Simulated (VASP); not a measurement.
# HfAu2 (I4/mmm) in VASP: notebook

The runs below take HfAu2 through single point, with PBEsol.

All numbers are computed with VASP 6.6.1; they aren't measurements. Logs are shortened: lines on timing, memory, paths and dates and some standing lists are left out, and cuts for length are marked.

## 1. The cell of the first run

It takes space group I4/mmm (No. 139, tetragonal). Conventional cell: a = 3.500 Å, b = 3.500 Å, c = 8.844 Å, α = 90.00°, β = 90.00°, γ = 90.00°. Within 3.8 Å of Hf (site symmetry 4/mmm) lie 10 Au at 2.89 to 2.94 Å and 4 Hf at 3.50 Å. Within 3.8 Å of Au (site symmetry 4mm) lie 9 Au at 2.87 to 3.50 Å and 5 Hf at 2.89 to 2.94 Å.

## 2. Single point, PBEsol (uniaxial strain along c: +2.0 %, then relaxed in part)

Input file INCAR:

```
PREC = Accurate ; ENCUT = 520
EDIFF = 1E-6 ; ISMEAR = 0
SIGMA = 0.1 ; LREAL = F
LASPH = T ; NELM = 100
ALGO = Normal ; ISIF = 2
LWAVE = F ; LCHARG = F
GGA = PS ; NBANDS = 41
```

Input file KPOINTS:

```
regular mesh
0
Gamma
  10 10 4
```

Input file POSCAR:

```
HfAu2
1.0
    3.5004632217      0.0000000000      0.0000000000
    0.0000000000      3.5004632217      0.0000000000
    0.0000000000      0.0000000000      8.8440407414
Hf Au
2 4
Direct
    0.0000000000      0.0000000000      0.0000000000
    0.5000000000      0.5000000000      0.5000000000
    0.5000000000      0.5000000000      0.1680038158
    0.0000000000      0.0000000000      0.3319961842
    0.0000000000      0.0000000000      0.6680038158
    0.5000000000      0.5000000000      0.8319961842
```

Potentials or basis: VASP PAW PBE potentials, release 64 (Hf_pv, Au).

Launch:

```sh
$ cat potpaw_PBE.64/Hf_pv/POTCAR potpaw_PBE.64/Au/POTCAR > POTCAR
$ mpirun -np 1 vasp_std > vasp.out
```

OUTCAR:

```text
PREC = Accurate
   ENCUT = 520
   EDIFF = 1E-6
   ISMEAR = 0
   LREAL = F
   LASPH = T
   NELM = 100
   ISIF = 2
   GGA = PS

 ion  position               nearest neighbor table
   1  0.000  0.000  0.000-   3 2.89   6 2.89   3 2.89   6 2.89   3 2.89   6 2.89   3 2.89   6 2.89
                             5 2.94   4 2.94
   2  0.500  0.500  0.500-   4 2.89   5 2.89   4 2.89   5 2.89   4 2.89   5 2.89   4 2.89   5 2.89
                             3 2.94   6 2.94
   3  0.500  0.500  0.168-   4 2.87   4 2.87   4 2.87   4 2.87   1 2.89   1 2.89   1 2.89   1 2.89
                             2 2.94   6 2.97
   4  0.000  0.000  0.332-   3 2.87   3 2.87   3 2.87   3 2.87   2 2.89   2 2.89   2 2.89   2 2.89
                             1 2.94   5 2.97
   5  0.000  0.000  0.668-   6 2.87   6 2.87   6 2.87   6 2.87   2 2.89   2 2.89   2 2.89   2 2.89
                             1 2.94   4 2.97
   6  0.500  0.500  0.832-   5 2.87   5 2.87   5 2.87   5 2.87   1 2.89   1 2.89   1 2.89   1 2.89
                             2 2.94   3 2.97

  LATTYP: Found a simple tetragonal cell.
 ALAT       =     3.5004632217
 C/A-ratio  =     2.5265343988

  Lattice vectors:

 A1 = (   3.5004632217,   0.0000000000,   0.0000000000)
 A2 = (   0.0000000000,   3.5004632217,   0.0000000000)
 A3 = (   0.0000000000,   0.0000000000,   8.8440407414)

Analysis of symmetry for initial positions (statically):
=====================================================================
 Subroutine PRICEL returns following result:

  LATTYP: Found a body centered tetragonal cell.
 ALAT       =     3.5004632217
 C/A-ratio  =     2.5265343988

  Lattice vectors:

 A1 = (  -1.7502316109,   1.7502316109,   4.4220203707)
 A2 = (   1.7502316109,  -1.7502316109,   4.4220203707)
 A3 = (   1.7502316109,   1.7502316109,  -4.4220203707)

   2 primitive cells build up your supercell.

 Routine SETGRP: Setting up the symmetry group for a
 simple tetragonal supercell.

 Subroutine GETGRP returns: Found 16 space group operations
 (whereof 16 operations were pure point group operations)
 out of a pool of 16 trial point group operations.

The static configuration has the point symmetry D_4h.

Analysis of symmetry for dynamics (positions and initial velocities):
=====================================================================
 Subroutine PRICEL returns following result:

  LATTYP: Found a body centered tetragonal cell.
 ALAT       =     3.5004632217
 C/A-ratio  =     2.5265343988

  Lattice vectors:

 A1 = (  -1.7502316109,   1.7502316109,   4.4220203707)
 A2 = (   1.7502316109,  -1.7502316109,   4.4220203707)
 A3 = (   1.7502316109,   1.7502316109,  -4.4220203707)

   2 primitive cells build up your supercell.

 Routine SETGRP: Setting up the symmetry group for a
 simple tetragonal supercell.

 Subroutine GETGRP returns: Found 16 space group operations
 (whereof 16 operations were pure point group operations)
 out of a pool of 16 trial point group operations.

The dynamic configuration has the point symmetry D_4h.

 Subroutine INISYM returns: Found 16 space group operations
 (whereof 16 operations are pure point group operations),
 and found     2 'primitive' translations

----------------------------------------------------------------------------------------

                                     Primitive cell

  volume of cell :      54.1841

  direct lattice vectors                    reciprocal lattice vectors
    -1.750231611  1.750231611  4.422020371     0.000000000  0.285676477  0.113070488
     1.750231611 -1.750231611  4.422020371     0.285676477  0.000000000  0.113070488
     1.750231611  1.750231611 -4.422020371     0.285676477  0.285676477  0.000000000

  length of vectors
     5.067631157  5.067631157  5.067631157     0.307239295  0.307239295  0.404007548

  position of ions in fractional coordinates (direct lattice)
     0.000000000  0.000000000  0.000000000
     0.668003816  0.668003816  0.000000000
     0.331996184  0.331996184  0.000000000

  ion indices of the primitive-cell ions
   primitive index   ion index
                 1           1
                 2           5
                 3           4

----------------------------------------------------------------------------------------

 KPOINTS: regular mesh

Automatic generation of k-mesh.
 Grid dimensions read from file:
 generate k-points for:   10   10    4

 Generating k-lattice:

  Cartesian coordinates                     Fractional coordinates (reciprocal lattice)
     0.028567648  0.000000000  0.000000000     0.100000000  0.000000000  0.000000000
     0.000000000  0.028567648  0.000000000     0.000000000  0.100000000  0.000000000
     0.000000000  0.000000000  0.028267622     0.000000000  0.000000000  0.250000000

  Length of vectors
     0.028567648  0.028567648  0.028267622

  Shift w.r.t. Gamma in fractional coordinates (k-lattice)
     0.000000000  0.000000000  0.000000000

 Subroutine IBZKPT returns following result:
 ===========================================

 Found     63 irreducible k-points:

 Following reciprocal coordinates:
            Coordinates               Weight
  0.000000  0.000000  0.000000      1.000000
  0.100000  0.000000  0.000000      4.000000
  0.200000  0.000000  0.000000      4.000000
  0.300000  0.000000  0.000000      4.000000
  0.400000  0.000000  0.000000      4.000000
  0.500000  0.000000  0.000000      2.000000
[... 16 lines left out ...]
  0.100000  0.000000  0.250000      8.000000
  0.200000  0.000000  0.250000      8.000000
 [... further k-points ...]
   k-points           NKPTS =     63   k-points in BZ     NKDIM =     63   number of bands    NBANDS=     41
   number of dos      NEDOS =    301   number of ions     NIONS =      6
   total plane-waves  NPLWV =  54880
   dimension x,y,z NGX =    28 NGY =   28 NGZ =   70
   dimension x,y,z NGXF=    56 NGYF=   56 NGZF=  140
   ions per type =               2   4
   NGX,Y,Z   is equivalent  to a cutoff of  13.30, 13.30, 13.16 a.u.
   NGXF,Y,Z  is equivalent  to a cutoff of  26.60, 26.60, 26.32 a.u.
 SYSTEM =  unknown system
   PREC   = accura    normal or accurate (medium, high low for compatibility)
   ISTART =      0    job   : 0-new  1-cont  2-samecut
   ICHARG =      2    charge: 1-file 2-atom 10-const
   ISPIN  =      1    spin polarized calculation?
   LNONCOLLINEAR =      F non collinear calculations
   LSORBIT =      F    spin-orbit coupling
   LASPH  =      T    aspherical Exc in radial PAW
   ENCUT  =  520.0 eV  38.22 Ry    6.18 a.u.   6.51  6.51 16.44*2*pi/ulx,y,z
   NELM   =    100;   NELMIN=  2; NELMDL= -5     # of ELM steps
   EDIFF  = 0.1E-05   stopping-criterion for ELM
   LREAL  =      F    real-space projection
   EDIFFG = 0.1E-04   stopping-criterion for IOM
   NSW    =      0    number of steps for IOM
   IBRION =     -1    ionic relax: 0-MD 1-quasi-New 2-CG
   NFREE  =      0    steps in history (QN), initial steepest desc. (CG)
   ISIF   =      2    stress and relaxation
   ISYM   =      2    0-nonsym 1-usesym 2-fastsym
   POTIM  = 0.5000    time-step for ionic-motion
   TEBEG  =    0.0;   TEEND  =   0.0 temperature during run
   PSTRESS=    0.0 pullay stress
   NELECT =      64.0000    total number of electrons
   NUPDOWN=      -1.0000    fix difference up-down
   EMIN   =  10.00;   EMAX   =-10.00  energy-range for DOS
   EFERMI =   0.00;   METHOD = LEGACY
   ISMEAR =     0;   SIGMA  =   0.10  broadening in eV -4-tet -1-fermi 0-gaus
   EFERMI_NEDOS =   21; number of points for ismear=-14 and -15
   IALGO  =     38    algorithm
   IMIX   =      4    mixing-type and parameters
     AMIX     =   0.40;   BMIX     =  1.00
     AMIX_MAG =   1.60;   BMIX_MAG =  1.00
  volume/ion in A,a.u.               =      18.06       121.88
  Fermi-wavevector in a.u.,A,eV,Ry     =   1.373518  2.595572 25.668079  1.886551
  Thomas-Fermi vector in A             =   2.499027
   LORBIT       =      0    0 simple, 1 ext, 2 COOP (PROOUT), +10 PAW based schemes
   GGA     = PS    functional components
   LHFCALC =     F    Hartree Fock is set to
   AEXX    =    0.0000 exact exchange contribution
   IVDW    =     0    specifies the selected vdW correction
   LEPSILON=     F    determine dielectric tensor
   LRPA    =     F    only Hartree local field effects (RPA)
 non-spin polarized calculation
 Gauss-broadening in eV      SIGMA  =   0.10
  energy-cutoff  :      520.00
  volume of cell :      108.37
 maximum number of plane-waves:      2954
 NGX is ok and might be reduce to    28
   NGX = 13   NGY = 13   NGZ = 33

 number of electron      63.9999999 magnetization

 Free energy of the ion-electron system (eV)
  ---------------------------------------------------
  ext. energy  EPLUGINS =         0.00000000
  ---------------------------------------------------
  free energy    TOTEN  =       -40.42270597 eV

  energy without entropy =      -40.40789014  energy(sigma->0) =      -40.41529805

 E-fermi :   8.8280     XC(G=0): -12.5338

 val. band max:        8.8093785148   @ k =   0.1000   0.1000   0.2500
 cond. band min:       8.8381508221   @ k =   0.1000   0.1000   0.5000
 fundamental gap:      0.0287723074
 Fermi energy:         8.8279965242

 k-point     1 :       0.0000    0.0000    0.0000
  band No.  band energies     occupation
      1     -22.8688      2.00000
      2     -22.8584      2.00000
      3     -22.7497      2.00000
      4     -22.7497      2.00000
      5     -22.7483      2.00000
      6     -22.7483      2.00000
[... 33 lines left out ...]
     40      12.0557      0.00000
     41      12.9826      0.00000

 k-point     2 :       0.1000    0.0000    0.0000
  band No.  band energies     occupation
      1     -22.8664      2.00000
      2     -22.8566      2.00000
      3     -22.7658      2.00000
      4     -22.7644      2.00000
      5     -22.7485      2.00000
      6     -22.7471      2.00000
[... 957 lines left out ...]
     40      11.8511      0.00000
     41      13.1656      0.00000

 k-point    24 :       0.2000    0.0000    0.2500
  band No.  band energies     occupation
      1     -22.8591      2.00000
      2     -22.8533      2.00000
      3     -22.8076      2.00000
      4     -22.8066      2.00000
      5     -22.7453      2.00000
      6     -22.7444      2.00000
[... 33 lines left out ...]
     40      11.6753      0.00000
     41      12.3699      0.00000

 [... further k-points ...]

------------------------ aborting loop because EDIFF is reached ----------------------------------------

  FORCE on cell =-STRESS in cart. coord.  units (eV):
  Direction    XX          YY          ZZ          XY          YZ          ZX
  --------------------------------------------------------------------------------------
  -------------------------------------------------------------------------------------
  Total       -0.6508318     -0.6508318     -3.3158159      0.0000000      0.0000000      0.0000000
  in kB       -9.6222703     -9.6222703    -49.0229253      0.0000000      0.0000000      0.0000000
  external PRESSURE =     -22.7558220 kB  Pullay stress =       0.0000000 kB

 VOLUME and BASIS-vectors are now :
 -----------------------------------------------------------------------------
  energy-cutoff  :      520.00
  volume of cell :      108.37
      direct lattice vectors                 reciprocal lattice vectors
     3.500463222  0.000000000  0.000000000     0.285676477  0.000000000  0.000000000
     0.000000000  3.500463222  0.000000000     0.000000000  0.285676477  0.000000000
     0.000000000  0.000000000  8.844040741     0.000000000  0.000000000  0.113070488

 POSITION                                       TOTAL-FORCE (eV/Angst)
 -----------------------------------------------------------------------------------
      0.00000      0.00000      0.00000         0.000000      0.000000      0.000000
      1.75023      1.75023      4.42202        -0.000000      0.000000      0.000000
      1.75023      1.75023      1.48583         0.000000      0.000000     -0.027788
      0.00000      0.00000      2.93619         0.000000     -0.000000      0.027788
      0.00000      0.00000      5.90785         0.000000      0.000000     -0.027788
      1.75023      1.75023      7.35821        -0.000000     -0.000000      0.027788
 -----------------------------------------------------------------------------------
    total drift:                                0.000000      0.000000      0.000000

  FREE ENERGIE OF THE ION-ELECTRON SYSTEM (eV)
  ---------------------------------------------------
  free  energy   TOTEN  =       -40.4227059680 eV

  energy  without entropy=      -40.4078901353  energy(sigma->0) =      -40.41529805
```

It took 4.7 min on 1 thread of AMD EPYC 7R43 (Zen 3), shared host; peak memory 0.33 GiB.

What came out:

```
Free energy            : -40.4227 eV
Pressure               : -2.3 GPa
Largest force          : 0.028 eV/Å
Band gap on the k mesh : zero (bands 32 and 33 overlap by 0.54 eV)
```

Forces in eV/Å, atoms in the order of the input:
```
Hf   0.000  0.000  0.000
Hf   0.000  0.000  0.000
Au   0.000  0.000 -0.028
Au   0.000  0.000  0.028
Au   0.000  0.000 -0.028
Au   0.000  0.000  0.028
```

Stress tensor (GPa, compression positive):
```
-0.96  0.00  0.00
 0.00 -0.96  0.00
 0.00  0.00 -4.90
```

Caveat: the cell differs from its parent crystal (uniaxial strain along c: +2.0 %, then relaxed in part); the PAW data sets were made with another functional, which shifts forces and pressure a little; spin-orbit coupling is left out, which moves the levels of the heavy elements.

[end of part 1 of 2]
